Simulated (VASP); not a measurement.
# HgPd (P4/mmm) in VASP: a series of runs

Runs on HgPd. Level: PBEsol. Tasks: relaxation of shape and atoms at fixed volume.

Everything below comes from runs of VASP 6.6.1. Logs are shortened: lines on timing, memory, paths and dates and some standing lists are left out, and cuts for length are marked.

### 1 The cell of the first run

The structure is tetragonal, space group P4/mmm (No. 123). Conventional cell: a = 2.916 Å, b = 2.916 Å, c = 3.626 Å, α = 90.00°, β = 90.00°, γ = 90.00°. Within 3.7 Å of Hg (site symmetry 4/mmm) lie 8 Pd at 2.75 Å and 6 Hg at 2.92 to 3.63 Å. Pd (site symmetry 4/mmm) has 8 Hg at 2.75 Å and 6 Pd at 2.92 to 3.63 Å within 3.7 Å.

### 2 Relaxation of shape and atoms at fixed volume, PBEsol (15.42 Å³/atom)

Contents of INCAR:

```
SYSTEM = HgPd
ALGO = Fast
EDIFF = 1E-7
EDIFFG = -0.01
ENCUT = 600
GGA = PS
IBRION = 2
ISIF = 4
ISMEAR = 0
LASPH = .TRUE.
LCHARG = .FALSE.
LREAL = .FALSE.
LWAVE = .FALSE.
NELM = 60
NSW = 50
PREC = Accurate
SIGMA = 0.1
```

Contents of KPOINTS:

```
k-points
0
G
  14 14 12
  0 0 0
```

Contents of POSCAR:

```
HgPd
1.0
    2.9163937534      0.0000000000      0.0000000000
    0.0000000000      2.9163937534      0.0000000000
    0.0000000000      0.0000000000      3.6263928667
Hg Pd
1 1
Direct
    0.0000000000      0.0000000000      0.0000000000
    0.5000000000      0.5000000000      0.5000000000
```

Potentials or basis: VASP PAW PBE potentials, release 64 (Hg, Pd).

Started as:

```
$ cat potpaw_PBE.64/Hg/POTCAR potpaw_PBE.64/Pd/POTCAR > POTCAR
$ mpirun -np 1 vasp_std > vasp.out
```

OUTCAR:

```text
SYSTEM = HgPd
   EDIFF = 1E-7
   EDIFFG = -0.01
   ENCUT = 600
   GGA = PS
   IBRION = 2
   ISIF = 4
   ISMEAR = 0
   LASPH = .TRUE.
   LREAL = .FALSE.
   NELM = 60
   NSW = 50
   PREC = Accurate

 ion  position               nearest neighbor table
   1  0.000  0.000  0.000-   2 2.75   2 2.75   2 2.75   2 2.75   2 2.75   2 2.75   2 2.75   2 2.75

   2  0.500  0.500  0.500-   1 2.75   1 2.75   1 2.75   1 2.75   1 2.75   1 2.75   1 2.75   1 2.75

  LATTYP: Found a simple tetragonal cell.
 ALAT       =     2.9163937534
 C/A-ratio  =     1.2434510472

  Lattice vectors:

 A1 = (   2.9163937534,   0.0000000000,   0.0000000000)
 A2 = (   0.0000000000,   2.9163937534,   0.0000000000)
 A3 = (   0.0000000000,   0.0000000000,   3.6263928667)

Analysis of symmetry for initial positions (statically):
=====================================================================
 Subroutine PRICEL returns:
 Original cell was already a primitive cell.

 Routine SETGRP: Setting up the symmetry group for a
 simple tetragonal supercell.

 Subroutine GETGRP returns: Found 16 space group operations
 (whereof 16 operations were pure point group operations)
 out of a pool of 16 trial point group operations.

The static configuration has the point symmetry D_4h.

Analysis of symmetry for dynamics (positions and initial velocities):
=====================================================================
 Subroutine PRICEL returns:
 Original cell was already a primitive cell.

 Routine SETGRP: Setting up the symmetry group for a
 simple tetragonal supercell.

 Subroutine GETGRP returns: Found 16 space group operations
 (whereof 16 operations were pure point group operations)
 out of a pool of 16 trial point group operations.

The dynamic configuration has the point symmetry D_4h.

 Subroutine INISYM returns: Found 16 space group operations
 (whereof 16 operations are pure point group operations),
 and found     1 'primitive' translations

----------------------------------------------------------------------------------------

                                     Primitive cell

  volume of cell :      30.8437

  direct lattice vectors                    reciprocal lattice vectors
     2.916393753  0.000000000  0.000000000     0.342889227  0.000000000  0.000000000
     0.000000000  2.916393753  0.000000000     0.000000000  0.342889227  0.000000000
     0.000000000  0.000000000  3.626392867     0.000000000  0.000000000  0.275756113

  length of vectors
     2.916393753  2.916393753  3.626392867     0.342889227  0.342889227  0.275756113

  position of ions in fractional coordinates (direct lattice)
     0.000000000  0.000000000  0.000000000
     0.500000000  0.500000000  0.500000000

  ion indices of the primitive-cell ions
   primitive index   ion index
                 1           1
                 2           2

----------------------------------------------------------------------------------------

 KPOINTS: k-points

Automatic generation of k-mesh.
 Grid dimensions read from file:
 generate k-points for:   14   14   12

 Generating k-lattice:

  Cartesian coordinates                     Fractional coordinates (reciprocal lattice)
     0.024492088  0.000000000  0.000000000     0.071428571  0.000000000  0.000000000
     0.000000000  0.024492088  0.000000000     0.000000000  0.071428571  0.000000000
     0.000000000  0.000000000  0.022979676     0.000000000  0.000000000  0.083333333

  Length of vectors
     0.024492088  0.024492088  0.022979676

  Shift w.r.t. Gamma in fractional coordinates (k-lattice)
     0.000000000  0.000000000  0.000000000

 Subroutine IBZKPT returns following result:
 ===========================================

 Found    252 irreducible k-points:

 Following reciprocal coordinates:
            Coordinates               Weight
  0.000000  0.000000  0.000000      1.000000
  0.071429  0.000000  0.000000      4.000000
  0.142857  0.000000  0.000000      4.000000
  0.214286  0.000000  0.000000      4.000000
  0.285714  0.000000  0.000000      4.000000
  0.357143  0.000000  0.000000      4.000000
[... 16 lines left out ...]
  0.285714  0.214286  0.000000      8.000000
  0.357143  0.214286  0.000000      8.000000
 [... further k-points ...]
   k-points           NKPTS =    252   k-points in BZ     NKDIM =    252   number of bands    NBANDS=     15
   number of dos      NEDOS =    301   number of ions     NIONS =      2
   total plane-waves  NPLWV =  17280
   dimension x,y,z NGX =    24 NGY =   24 NGZ =   30
   dimension x,y,z NGXF=    48 NGYF=   48 NGZF=   60
   ions per type =               1   1
   NGX,Y,Z   is equivalent  to a cutoff of  13.68, 13.68, 13.75 a.u.
   NGXF,Y,Z  is equivalent  to a cutoff of  27.36, 27.36, 27.51 a.u.
 SYSTEM =  HgPd
   PREC   = accura    normal or accurate (medium, high low for compatibility)
   ISTART =      0    job   : 0-new  1-cont  2-samecut
   ICHARG =      2    charge: 1-file 2-atom 10-const
   ISPIN  =      1    spin polarized calculation?
   LNONCOLLINEAR =      F non collinear calculations
   LSORBIT =      F    spin-orbit coupling
   LASPH  =      T    aspherical Exc in radial PAW
   ENCUT  =  600.0 eV  44.10 Ry    6.64 a.u.   5.82  5.82  7.24*2*pi/ulx,y,z
   NELM   =     60;   NELMIN=  2; NELMDL= -5     # of ELM steps
   EDIFF  = 0.1E-06   stopping-criterion for ELM
   LREAL  =      F    real-space projection
   EDIFFG = -.1E-01   stopping-criterion for IOM
   NSW    =     50    number of steps for IOM
   IBRION =      2    ionic relax: 0-MD 1-quasi-New 2-CG
   NFREE  =      1    steps in history (QN), initial steepest desc. (CG)
   ISIF   =      4    stress and relaxation
   ISYM   =      2    0-nonsym 1-usesym 2-fastsym
   POTIM  = 0.5000    time-step for ionic-motion
   TEBEG  =    0.0;   TEEND  =   0.0 temperature during run
   PSTRESS=    0.0 pullay stress
   NELECT =      22.0000    total number of electrons
   NUPDOWN=      -1.0000    fix difference up-down
   EMIN   =  10.00;   EMAX   =-10.00  energy-range for DOS
   EFERMI =   0.00;   METHOD = LEGACY
   ISMEAR =     0;   SIGMA  =   0.10  broadening in eV -4-tet -1-fermi 0-gaus
   EFERMI_NEDOS =   21; number of points for ismear=-14 and -15
   IALGO  =     68    algorithm
   IMIX   =      4    mixing-type and parameters
     AMIX     =   0.40;   BMIX     =  1.00
     AMIX_MAG =   1.60;   BMIX_MAG =  1.00
  volume/ion in A,a.u.               =      15.42       104.07
  Fermi-wavevector in a.u.,A,eV,Ry     =   1.462716  2.764132 29.110182  2.139538
  Thomas-Fermi vector in A             =   2.578896
   LORBIT       =      0    0 simple, 1 ext, 2 COOP (PROOUT), +10 PAW based schemes
   GGA     = PS    functional components
   LHFCALC =     F    Hartree Fock is set to
   AEXX    =    0.0000 exact exchange contribution
   IVDW    =     0    specifies the selected vdW correction
   LEPSILON=     F    determine dielectric tensor
   LRPA    =     F    only Hartree local field effects (RPA)
 conjugate gradient relaxation of ions
 non-spin polarized calculation
 RMM-DIIS sequential band-by-band and
 Gauss-broadening in eV      SIGMA  =   0.10
  energy-cutoff  :      600.00
  volume of cell :       30.84
 maximum number of plane-waves:      1052
 NGX is ok and might be reduce to    24
   NGX = 11   NGY = 11   NGZ = 15

--------------------------------------- Ionic step        1  -------------------------------------------

 number of electron      22.0000005 magnetization

 Free energy of the ion-electron system (eV)
  ---------------------------------------------------
  ext. energy  EPLUGINS =         0.00000000
  ---------------------------------------------------
  free energy    TOTEN  =        -6.80282160 eV

  energy without entropy =       -6.80112864  energy(sigma->0) =       -6.80197512

------------------------ aborting loop because EDIFF is reached ----------------------------------------

  FORCE on cell =-STRESS in cart. coord.  units (eV):
  Direction    XX          YY          ZZ          XY          YZ          ZX
  --------------------------------------------------------------------------------------
  -------------------------------------------------------------------------------------
  Total        3.8107597      3.8107597      3.8514595      0.0000000      0.0000000      0.0000000
  in kB      197.9497568    197.9497568    200.0639061      0.0000000      0.0000000      0.0000000
  external PRESSURE =     198.6544732 kB  Pullay stress =       0.0000000 kB
[... 57 lines left out ...]
  energy  without entropy=       -6.8011692489  energy(sigma->0) =       -6.80200723

--------------------------------------- Ionic step        3  -------------------------------------------

 number of electron      22.0000005 magnetization

 Free energy of the ion-electron system (eV)
  ---------------------------------------------------
  ext. energy  EPLUGINS =         0.00000000
  ---------------------------------------------------
  free energy    TOTEN  =        -6.80287759 eV

  energy without entropy =       -6.80125396  energy(sigma->0) =       -6.80206578

 E-fermi :   8.0696     XC(G=0): -13.2982

 val. band max:        8.0645844148   @ k =   0.1429   0.1429   0.3333
 cond. band min:       8.1099638982   @ k =   0.5000   0.4286   0.0000
 fundamental gap:      0.0453794834
 Fermi energy:         8.0695683761

 k-point     1 :       0.0000    0.0000    0.0000
  band No.  band energies     occupation
      1      -2.6423      2.00000
      2      -1.2151      2.00000
      3      -0.8856      2.00000
      4       0.7437      2.00000
      5       0.7437      2.00000
      6       1.4156      2.00000
      7       4.2292      2.00000
      8       5.0623      2.00000
      9       6.4952      2.00000
     10       6.4952      2.00000
     11       6.6387      2.00000
     12      10.3565      0.00000
     13      16.8120      0.00000
     14      16.8120      0.00000
     15      17.1693      0.00000
[... 397 lines left out ...]
 k-point    24 :       0.3571    0.2143    0.0000
  band No.  band energies     occupation
      1      -0.4471      2.00000
      2      -0.1361      2.00000
      3      -0.1196      2.00000
      4       0.2396      2.00000
      5       0.3739      2.00000
      6       1.9738      2.00000
      7       4.9357      2.00000
      8       4.9990      2.00000
      9       5.1395      2.00000
     10       5.9351      2.00000
     11       6.2435      2.00000
     12      10.2821      0.00000
     13      15.6840      0.00000
     14      16.5934      0.00000
     15      18.6290      0.00000

 [... further k-points ...]

------------------------ aborting loop because EDIFF is reached ----------------------------------------

  FORCE on cell =-STRESS in cart. coord.  units (eV):
  Direction    XX          YY          ZZ          XY          YZ          ZX
  --------------------------------------------------------------------------------------
  -------------------------------------------------------------------------------------
  Total        3.8229161      3.8229161      3.8243548      0.0000000      0.0000000     -0.0000000
  in kB      198.5812242    198.5812242    198.6559557      0.0000000      0.0000000     -0.0000000
  external PRESSURE =     198.6061347 kB  Pullay stress =       0.0000000 kB
[... 17 lines left out ...]
  FREE ENERGIE OF THE ION-ELECTRON SYSTEM (eV)
  ---------------------------------------------------
  free  energy   TOTEN  =        -6.8028775898 eV

  energy  without entropy=       -6.8012539642  energy(sigma->0) =       -6.80206578

 reached required accuracy - stopping structural energy minimisation
```

Wall time 4.7 min (1 thread of Oxide Virtual Turin-like, shared host); peak memory 0.25 GiB.

What came out:

| Property | Result |
| --- | --- |
| Free energy | -6.8029 eV |
| Energy gained by relaxing | 0.0 meV/atom |
| Ionic steps | 3 |
| Pressure after relaxing | 19.9 GPa |
| Band gap on the k mesh | zero (bands 11 and 12 overlap by 4.32 eV) |

Final structure:
```cif
data_structure
_symmetry_space_group_name_H-M 'P 1'
_symmetry_Int_Tables_number 1
_cell_length_a 2.9126
_cell_length_b 2.9126
_cell_length_c 3.6359
_cell_angle_alpha 90.000
_cell_angle_beta 90.000
_cell_angle_gamma 90.000
_cell_volume 30.84
loop_
_atom_site_label
_atom_site_type_symbol
_atom_site_fract_x
_atom_site_fract_y
_atom_site_fract_z
_atom_site_occupancy
Hg1 Hg 0.00000 0.00000 0.00000 1
Pd1 Pd 0.50000 0.50000 0.50000 1
```

Levels at points of the mesh, in eV from the Fermi level:
```tsv
k point	band 9	band 10	band 11	band 12	band 13	band 14
(0.00, 0.00, 0.00)	-1.57	-1.57	-1.43	2.29	8.74	8.74
(0.50, 0.00, 0.00)	-3.54	-2.74	-2.18	0.39	10.32	10.80
(0.50, 0.50, 0.00)	-1.70	-0.79	-0.26	-0.26	3.98	7.26
(0.00, 0.00, 0.50)	-2.65	-2.65	-2.24	-1.64	13.84	13.84
(0.50, 0.00, 0.50)	-1.80	-1.56	-1.43	-1.21	2.44	5.08
(0.50, 0.50, 0.50)	-1.91	-0.78	2.14	5.77	5.77	6.83
```

Caveat: the PAW data sets were made with another functional, which shifts forces and pressure a little; spin-orbit coupling is left out, which moves the levels of the heavy elements.

### 3 Relaxation of shape and atoms at fixed volume, PBEsol (15.93 Å³/atom)

This run uses another cell than the first one, of 15.93 Å³/atom.

Contents of INCAR:

```
SYSTEM = HgPd
  PREC = Accurate
  ENCUT = 600
  EDIFF = 1E-6
  ISMEAR = 0
  SIGMA = 0.1
  LREAL = .FALSE.
  LASPH = .TRUE.
  NELM = 80
  ALGO = Fast
  ISIF = 4
  LWAVE = .FALSE.
  LCHARG = .FALSE.
  GGA = PS
  IBRION = 2
  NSW = 50
  EDIFFG = -0.01
```

Contents of KPOINTS:

```
regular mesh
0
G
  14 14 12
  0 0 0
```

Contents of POSCAR:

```
HgPd
1.0
    2.9480961692      0.0000000000      0.0000000000
    0.0000000000      2.9480961692      0.0000000000
    0.0000000000      0.0000000000      3.6658132688
Hg Pd
1 1
Direct
    0.0000000000      0.0000000000      0.0000000000
    0.5000000000      0.5000000000      0.5000000000
```

Potentials or basis: VASP PAW PBE potentials, release 64 (Hg, Pd).

Started as:

```
$ cat potpaw_PBE.64/Hg/POTCAR potpaw_PBE.64/Pd/POTCAR > POTCAR
$ mpirun -np 1 vasp_std > vasp.out
```

Run time: 3.4 min. Hardware: 1 thread of Oxide Virtual Turin-like, shared host; peak memory 0.25 GiB.

The run converged. Its results:

```
Free energy               : -6.9046 eV
Energy gained by relaxing : 0.0 meV/atom
Ionic steps               : 2
Pressure after relaxing   : 12.3 GPa
Band gap on the k mesh    : zero (bands 11 and 12 overlap by 4.12 eV)
```

Stress tensor (GPa, compression positive):
```
12.27  0.00  0.00
 0.00 12.27  0.00
 0.00  0.00 12.40
```

Final structure:
```yaml
crystal:
  lattice:
    - [2.94732, 0.00000, 0.00000]
    - [0.00000, 2.94732, 0.00000]
    - [0.00000, 0.00000, 3.66775]
  atoms:
    - { symbol: Hg, position: [0.00000, 0.00000, 0.00000] }
    - { symbol: Pd, position: [0.50000, 0.50000, 0.50000] }
```

Levels at points of the mesh, in eV from the Fermi level:
```tsv
k point	band 9	band 10	band 11	band 12	band 13	band 14
(0.00, 0.00, 0.00)	-1.55	-1.55	-1.40	2.35	8.58	8.58
(0.50, 0.00, 0.00)	-3.56	-2.63	-2.10	0.34	10.12	10.53
(0.50, 0.50, 0.00)	-1.70	-0.79	-0.19	-0.19	3.72	6.96
(0.00, 0.00, 0.50)	-2.55	-2.55	-2.13	-1.60	13.51	13.51
(0.50, 0.00, 0.50)	-1.76	-1.54	-1.41	-1.10	2.26	4.86
(0.50, 0.50, 0.50)	-1.83	-0.78	1.95	5.64	5.64	6.68
```

Caveat: the PAW data sets were made with another functional, which shifts forces and pressure a little; spin-orbit coupling is left out, which moves the levels of the heavy elements.

The gap in the log of VASP goes by the Fermi energy; the results here count the filled bands.